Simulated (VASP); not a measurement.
# Vibrations of TiSb2 at several levels of theory, part 2 of 3

Aim: the vibrations of TiSb2 at the zone centre, at several levels of theory. The starting structure is a measured crystal structure from the Crystallography Open Database.

VASP 6.6.1.

### 2. Modes with LDA (continued)

Level of this step: LDA; plane waves and PAW (Sb, Ti_sv) (VASP).

Parts of OUTCAR (step 2):

```text
ion  position               nearest neighbor table
   1  0.847  0.653  0.500-   3 2.86   6 2.87   5 2.87   5 2.87   6 2.87   3 3.36   3 3.36   2 3.48
                             4 3.48   4 3.48   2 3.48   2 3.53   4 3.53   2 3.53   4 3.53
   2  0.347  0.847  0.193-   4 2.86   6 2.87   5 2.87   5 2.87   6 2.87   4 3.36   4 3.36   3 3.48
                             1 3.48   1 3.48   3 3.48   1 3.53   3 3.53   1 3.53   3 3.53
   3  0.153  0.347  0.500-   1 2.86   5 2.87   6 2.87   6 2.87   5 2.87   1 3.36   1 3.36   2 3.48
                             4 3.48   4 3.48   2 3.48   2 3.53   4 3.53   4 3.53   2 3.53
   4  0.653  0.153  0.807-   2 2.86   5 2.87   6 2.87   6 2.87   5 2.87   2 3.36   2 3.36   3 3.48
                             1 3.48   1 3.48   3 3.48   1 3.53   3 3.53   1 3.53   3 3.53
   5  0.750  0.750  0.000-   6 2.84   6 2.84   3 2.87   1 2.87   3 2.87   1 2.87   2 2.87   4 2.87
                             4 2.87   2 2.87
   6  0.250  0.250  0.000-   5 2.84   5 2.84   1 2.87   3 2.87   1 2.87   3 2.87   4 2.87   2 2.87
                             4 2.87   2 2.87

  LATTYP: Found a body centered tetragonal cell.
 ALAT       =     6.5842559580
 C/A-ratio  =     0.8617477448

 Subroutine GETGRP returns: Found 16 space group operations
 (whereof  8 operations were pure point group operations)

The static configuration has the point symmetry C_4h.
 The point group associated with its full space group is D_4h.

 Found     59 irreducible k-points:

   k-points           NKPTS =     59   k-points in BZ     NKDIM =     59   number of bands    NBANDS=     28

   dimension x,y,z NGX =    40 NGY =   40 NGZ =   40
   dimension x,y,z NGXF=    80 NGYF=   80 NGZF=   80

   ENCUT  =  450.0 eV  33.07 Ry    5.75 a.u.   9.43  9.43  9.43*2*pi/ulx,y,z

   NELECT =      44.0000    total number of electrons

 k-points in reciprocal lattice and weights: Automatic mesh
   0.00000000  0.00000000  0.00000000       0.002
   0.12500000  0.00000000  0.00000000       0.016
   0.25000000  0.00000000  0.00000000       0.016
   0.37500000  0.00000000 -0.00000000       0.016
   0.50000000  0.00000000  0.00000000       0.008
   0.12500000  0.12500000  0.00000000       0.016
   0.25000000  0.12500000 -0.00000000       0.031
   0.37500000  0.12500000  0.00000000       0.031
   0.50000000  0.12500000  0.00000000       0.031
[...]
-0.37500000 -0.37500000  0.37500000       0.004
   0.50000000  0.50000000  0.50000000       0.002

 average (electrostatic) potential at core
       1 -83.3267       2 -83.3267       3 -83.3267       4 -83.3267       5 -70.5557
       6 -70.5557

  Total        0.0055963      0.0055963     -0.0045538      0.0000000      0.0000000      0.0000000
  in kB        0.0729024      0.0729024     -0.0593222      0.0000000      0.0000000      0.0000000
  external PRESSURE =       0.0288276 kB  Pullay stress =       0.0000000 kB

  energy-cutoff  :      450.00
  volume of cell :      122.99
      direct lattice vectors                 reciprocal lattice vectors
    -3.292127979  3.292127979  2.836983862     0.000000000  0.151877449  0.176243512
     3.292127979 -3.292127979  2.836983862     0.151877449  0.000000000  0.176243512
     3.292127979  3.292127979 -2.836983862     0.151877449  0.151877449  0.000000000

 POSITION                                       TOTAL-FORCE (eV/Angst)
 -----------------------------------------------------------------------------------
      1.01009      2.28204      2.83698        -0.000536      0.000536      0.000000
      2.28204     -1.01009      2.83698         0.000536      0.000536     -0.000000
      2.28204      1.01009      0.00000         0.000536     -0.000536     -0.000000
      1.01009      4.30221      0.00000        -0.000536     -0.000536      0.000000
      0.00000      0.00000      4.25548        -0.000000     -0.000000     -0.000000
      0.00000      0.00000      1.41849         0.000000     -0.000000     -0.000000
 -----------------------------------------------------------------------------------
    total drift:                               -0.000000     -0.000000      0.000000

 Eigenvectors and eigenvalues of the dynamical matrix
 ----------------------------------------------------

   1 f  =    8.802131 THz    55.305419 2PiTHz  293.607480 cm-1    36.402672 meV
             X         Y         Z           dx          dy          dz
      1.010085  2.282043  2.836984    -0.111781   -0.111781    0.000000
      2.282043 -1.010085  2.836984    -0.111781    0.111781   -0.000000
      2.282043  1.010085  0.000000     0.111781    0.111781   -0.000000
      1.010085  4.302213  0.000000     0.111781   -0.111781    0.000000
      0.000000  0.000000  4.255476     0.000000    0.000000   -0.670835
      0.000000  0.000000  1.418492    -0.000000   -0.000000    0.670835

   2 f  =    8.114888 THz    50.987347 2PiTHz  270.683536 cm-1    33.560466 meV
             X         Y         Z           dx          dy          dz
      1.010085  2.282043  2.836984     0.000000    0.000000    0.117949
      2.282043 -1.010085  2.836984     0.000000   -0.000000   -0.134484
      2.282043  1.010085  0.000000    -0.000000   -0.000000   -0.117949
      1.010085  4.302213  0.000000    -0.000000    0.000000    0.134484
      0.000000  0.000000  4.255476    -0.044714    0.682644    0.000000
      0.000000  0.000000  1.418492     0.044714   -0.682644   -0.000000

   3 f  =    8.114888 THz    50.987347 2PiTHz  270.683536 cm-1    33.560466 meV
             X         Y         Z           dx          dy          dz
      1.010085  2.282043  2.836984    -0.000000   -0.000000    0.134484
      2.282043 -1.010085  2.836984     0.000000    0.000000    0.117949
      2.282043  1.010085  0.000000    -0.000000   -0.000000   -0.134484
      1.010085  4.302213  0.000000    -0.000000    0.000000   -0.117949
      0.000000  0.000000  4.255476     0.682644    0.044714   -0.000000
      0.000000  0.000000  1.418492    -0.682644   -0.044714   -0.000000

   4 f  =    7.362722 THz    46.261346 2PiTHz  245.593966 cm-1    30.449757 meV
             X         Y         Z           dx          dy          dz
      1.010085  2.282043  2.836984     0.079237    0.192236   -0.000000
      2.282043 -1.010085  2.836984    -0.106643    0.205059   -0.000000
      2.282043  1.010085  0.000000     0.079237    0.192236    0.000000
      1.010085  4.302213  0.000000    -0.106643    0.205059    0.000000
      0.000000  0.000000  4.255476     0.043706   -0.633589   -0.000000
      0.000000  0.000000  1.418492     0.043706   -0.633589   -0.000000

   5 f  =    7.362722 THz    46.261346 2PiTHz  245.593966 cm-1    30.449757 meV
             X         Y         Z           dx          dy          dz
      1.010085  2.282043  2.836984    -0.205059   -0.106643   -0.000000
      2.282043 -1.010085  2.836984    -0.192236    0.079237    0.000000
      2.282043  1.010085  0.000000    -0.205059   -0.106643    0.000000
      1.010085  4.302213  0.000000    -0.192236    0.079237   -0.000000
      0.000000  0.000000  4.255476     0.633589    0.043706   -0.000000
      0.000000  0.000000  1.418492     0.633589    0.043706    0.000000

   6 f  =    5.538422 THz    34.798933 2PiTHz  184.741879 cm-1    22.905063 meV
             X         Y         Z           dx          dy          dz
      1.010085  2.282043  2.836984    -0.000000   -0.000000    0.202136
      2.282043 -1.010085  2.836984    -0.000000   -0.000000    0.202136
      2.282043  1.010085  0.000000     0.000000   -0.000000    0.202136
      1.010085  4.302213  0.000000     0.000000   -0.000000    0.202136
      0.000000  0.000000  4.255476    -0.000000    0.000000   -0.646748
      0.000000  0.000000  1.418492    -0.000000    0.000000   -0.646748

   7 f  =    5.444361 THz    34.207932 2PiTHz  181.604349 cm-1    22.516060 meV
             X         Y         Z           dx          dy          dz
      1.010085  2.282043  2.836984    -0.353553    0.353553    0.000000
      2.282043 -1.010085  2.836984    -0.353553   -0.353553    0.000000
      2.282043  1.010085  0.000000     0.353553   -0.353553   -0.000000
      1.010085  4.302213  0.000000     0.353553    0.353553   -0.000000
      0.000000  0.000000  4.255476     0.000000   -0.000000    0.000000
      0.000000  0.000000  1.418492    -0.000000   -0.000000    0.000000

   8 f  =    5.298801 THz    33.293350 2PiTHz  176.748983 cm-1    21.914071 meV
             X         Y         Z           dx          dy          dz
      1.010085  2.282043  2.836984    -0.353553    0.353553   -0.000000
      2.282043 -1.010085  2.836984     0.353553    0.353553    0.000000
      2.282043  1.010085  0.000000     0.353553   -0.353553    0.000000
      1.010085  4.302213  0.000000    -0.353553   -0.353553    0.000000
      0.000000  0.000000  4.255476    -0.000000   -0.000000    0.000000
      0.000000  0.000000  1.418492    -0.000000   -0.000000    0.000000

   9 f  =    4.257584 THz    26.751189 2PiTHz  142.017715 cm-1    17.607945 meV
             X         Y         Z           dx          dy          dz
      1.010085  2.282043  2.836984     0.335418    0.335418    0.000000
      2.282043 -1.010085  2.836984     0.335418   -0.335418    0.000000
      2.282043  1.010085  0.000000    -0.335418   -0.335418    0.000000
      1.010085  4.302213  0.000000    -0.335418    0.335418    0.000000
      0.000000  0.000000  4.255476    -0.000000   -0.000000   -0.223562
      0.000000  0.000000  1.418492    -0.000000    0.000000    0.223562

  10 f  =    4.000648 THz    25.136813 2PiTHz  133.447255 cm-1    16.545344 meV
             X         Y         Z           dx          dy          dz
      1.010085  2.282043  2.836984     0.353553    0.353553    0.000000
      2.282043 -1.010085  2.836984    -0.353553    0.353553    0.000000
      2.282043  1.010085  0.000000    -0.353553   -0.353553   -0.000000
      1.010085  4.302213  0.000000     0.353553   -0.353553    0.000000
      0.000000  0.000000  4.255476    -0.000000    0.000000    0.000000
      0.000000  0.000000  1.418492    -0.000000    0.000000   -0.000000

  11 f  =    3.402770 THz    21.380233 2PiTHz  113.504182 cm-1    14.072719 meV
             X         Y         Z           dx          dy          dz
      1.010085  2.282043  2.836984     0.437708   -0.290540   -0.000000
      2.282043 -1.010085  2.836984    -0.397918    0.226193    0.000000
      2.282043  1.010085  0.000000     0.437708   -0.290540   -0.000000
      1.010085  4.302213  0.000000    -0.397918    0.226193   -0.000000
      0.000000  0.000000  4.255476    -0.063323    0.102402   -0.000000
      0.000000  0.000000  1.418492    -0.063323    0.102402    0.000000

  12 f  =    3.402770 THz    21.380233 2PiTHz  113.504182 cm-1    14.072719 meV
             X         Y         Z           dx          dy          dz
      1.010085  2.282043  2.836984    -0.226193   -0.397918    0.000000
      2.282043 -1.010085  2.836984     0.290540    0.437708   -0.000000
      2.282043  1.010085  0.000000    -0.226193   -0.397918    0.000000
      1.010085  4.302213  0.000000     0.290540    0.437708   -0.000000
      0.000000  0.000000  4.255476    -0.102402   -0.063323    0.000000
      0.000000  0.000000  1.418492    -0.102402   -0.063323   -0.000000

  13 f  =    3.200275 THz    20.107923 2PiTHz  106.749693 cm-1    13.235269 meV
             X         Y         Z           dx          dy          dz
      1.010085  2.282043  2.836984     0.000000    0.000000    0.500000
      2.282043 -1.010085  2.836984    -0.000000   -0.000000   -0.500000
      2.282043  1.010085  0.000000     0.000000    0.000000    0.500000
      1.010085  4.302213  0.000000    -0.000000   -0.000000   -0.500000
      0.000000  0.000000  4.255476     0.000000   -0.000000    0.000000
      0.000000  0.000000  1.418492     0.000000    0.000000    0.000000
    [... 43 further lines ...]
      0.000000  0.000000  4.255476    -0.000000    0.000000   -0.285863
      0.000000  0.000000  1.418492    -0.000000    0.000000   -0.285863

 ELASTIC MODULI CONTR FROM IONIC RELAXATION (kBar)
 Direction    XX          YY          ZZ          XY          YZ          ZX
 --------------------------------------------------------------------------------
 XX         -43.6735     29.2298      1.0536      0.0000     -0.0000     -0.0000
 YY          29.2298    -43.6735      1.0536      0.0000     -0.0000      0.0000
 ZZ           1.0536      1.0536     -0.1537     -0.0000      0.0000      0.0000
 XY           0.0000      0.0000     -0.0000    -88.7181      0.0000      0.0000
 YZ          -0.0000     -0.0000      0.0000      0.0000    -30.6419     -0.0000
 ZX          -0.0000      0.0000      0.0000      0.0000     -0.0000    -32.4756
 --------------------------------------------------------------------------------
```

The log as kept lacks single lines of electronic cycles.

Energies printed during the response cycles are not total energies of the cell.

LDA: the zone-centre modes are at the top A2g (2) 293.6, Eg (2) 270.7, Eu (2) 245.6, A2u 184.7 cm⁻¹, at the bottom B1g 133.4, Eu (1) 113.5, B1u 106.7, Eg (1) 91.9 cm⁻¹, with 3 more of the listed ones between.

### 3. Modes with LDA at the measured cell

The atoms were first relaxed in the fixed cell, in a run that isn't shown.

File INCAR:

```
SYSTEM = TiSb2
PREC = Accurate
ENCUT = 450
EDIFF = 1E-08
NELM = 100
ISMEAR = 1
SIGMA = 0.15
LREAL = .FALSE.
ALGO = Normal
GGA = CA
NBANDS = 28
LORBIT = 11
LWAVE = .FALSE.
LCHARG = .FALSE.
KPAR = 4
IBRION = 8
ISIF = 2
```

File POSCAR:

```
TiSb2
1.0
   -3.3264000000      3.3264000000      2.9035500000
    3.3264000000     -3.3264000000      2.9035500000
    3.3264000000      3.3264000000     -2.9035500000
Sb Ti
4 2
Direct
    0.8467779613      0.6532220387      0.5000000000
    0.3467779613      0.8467779613      0.1935559226
    0.1532220387      0.3467779613      0.5000000000
    0.6532220387      0.1532220387      0.8064440774
    0.7500000000      0.7500000000      0.0000000000
    0.2500000000      0.2500000000      0.0000000000
```

File KPOINTS:

```
Automatic mesh
0
Gamma
8 8 8
0 0 0
```

The projector-augmented-wave data sets are Sb and Ti_sv (LDA family, release 64).

On the command line:

```bash
$ mpirun -np 4 vasp_std
```

The log of the run:

```text
[... set-up lines as in an earlier step ...]
 entering main loop
       N       E                     dE             d eps       ncg     rms          rms(c)
DAV:   1     0.410265520889E+03    0.41027E+03   -0.17910E+04  3320   0.136E+03
DAV:   2     0.100643019675E+02   -0.40020E+03   -0.39123E+03  3564   0.400E+02
DAV:   3    -0.370623757849E+02   -0.47127E+02   -0.46249E+02  5448   0.122E+02
DAV:   4    -0.415140854888E+02   -0.44517E+01   -0.44253E+01  5240   0.322E+01
[...]
DAV:  14    -0.391959266038E+02   -0.67116E-08   -0.47293E-07  5268   0.409E-03    0.168E-03
DAV:  15    -0.391959265889E+02    0.14945E-07   -0.46876E-08  3696   0.119E-03    0.565E-04
DAV:  16    -0.391959265875E+02    0.13720E-08   -0.17997E-08  3088   0.758E-04
   1 F= -.39195927E+02 E0= -.39196913E+02  d E =0.295996E-02
 Linear response reoptimize wavefunctions to high precision
DAV:   1    -0.391959265886E+02   -0.10991E-08   -0.39715E-09  2828   0.410E-04
DAV:   2    -0.391959265887E+02   -0.81855E-10   -0.86631E-10  2292   0.215E-04
 Linear response DOF=           4
 Linear response progress:
[...]
RMM:  22    -0.724747479555E+00   -0.39338E-07   -0.13347E-06 22412   0.128E-03    0.384E-05
RMM:  23    -0.724747486102E+00   -0.65473E-08   -0.12284E-06 22361   0.120E-03    0.444E-05
RMM:  24    -0.724747562080E+00   -0.75978E-07   -0.10131E-06 21737   0.113E-03    0.395E-05
 first order change of Fermi-energy  -0.38036E-03
 force on displaced ion       5 direction 1 :  -8.952  -0.000   0.000
 Linear response progress:
  Degree of freedom:   4/  4
       N       E                     dE             d eps       ncg     rms          rms(c)
RMM:   1    -0.663793181857E+00   -0.66379E+00    0.21448E+01  4431   0.113E+02
RMM:   2    -0.611650567643E+00    0.52143E-01   -0.51626E-01  7718   0.464E+00    0.187E-01
RMM:   3    -0.611003470910E+00    0.64710E-03   -0.29267E-02  8604   0.112E+00    0.858E-02
RMM:   4    -0.612545746800E+00   -0.15423E-02   -0.17187E-02 10764   0.485E-01    0.372E-02
[...]
RMM:  23    -0.613975679916E+00   -0.49472E-07   -0.15128E-06 11039   0.105E-03    0.529E-05
RMM:  24    -0.613975669046E+00    0.10870E-07   -0.12088E-06 11164   0.996E-04    0.469E-05
RMM:  25    -0.613975747165E+00   -0.78119E-07   -0.11729E-06 11614   0.950E-04    0.541E-05
 first order change of Fermi-energy   0.18485E-03
 force on displaced ion       5 direction 3 :  -0.000   0.000  -7.823
 Linear response finished
```

Run time: 22 min. Hardware: 4 MPI ranks of AMD EPYC 7R43, shared host; peak memory 3.5 GiB.

Parts of OUTCAR (step 3):

```text
  Total       -3.1177716     -3.1177716     -3.6547477      0.0000000     -0.0000000      0.0000000
  in kB      -38.8701870    -38.8701870    -45.5648286      0.0000000     -0.0000000      0.0000000
  external PRESSURE =     -41.1017342 kB  Pullay stress =       0.0000000 kB

 POSITION                                       TOTAL-FORCE (eV/Angst)
 -----------------------------------------------------------------------------------
      1.01936      2.30704      2.90355        -0.000583      0.000583      0.000000
      2.30704     -1.01936      2.90355         0.000583      0.000583      0.000000
      2.30704      1.01936      0.00000         0.000583     -0.000583     -0.000000
      1.01936      4.34576      0.00000        -0.000583     -0.000583     -0.000000
      0.00000      0.00000      4.35533         0.000000     -0.000000      0.000000
      0.00000      0.00000      1.45178         0.000000     -0.000000      0.000000
 -----------------------------------------------------------------------------------
    total drift:                               -0.000000     -0.000000      0.000000

[... 1 part as in an earlier step ...]

[... 1 further part left out ...]
```

With LDA at the measured cell the modes are at the top A2g (2) 266.5, Eg (2) 250.8 cm⁻¹, at the bottom B1u 95.5, Eg (1) 83.6 cm⁻¹, with 7 more of the listed ones between; the largest shift is -27.1 cm⁻¹, in A2g (2), from LDA.

[end of part 2 of 3]

[Lines on the potential files, build, host, timing and source positions are cut from VASP's logs without a mark.]

[Logs are printed without paths, hosts, clocks, repeated set-up lines and the standing remarks that a program may print on its own settings, such as how far it seeks lower states.]

[Hosts, paths, dates, database ids (printed as entryN), source tags and the programs' standing remarks are cut or masked in the printed files.]
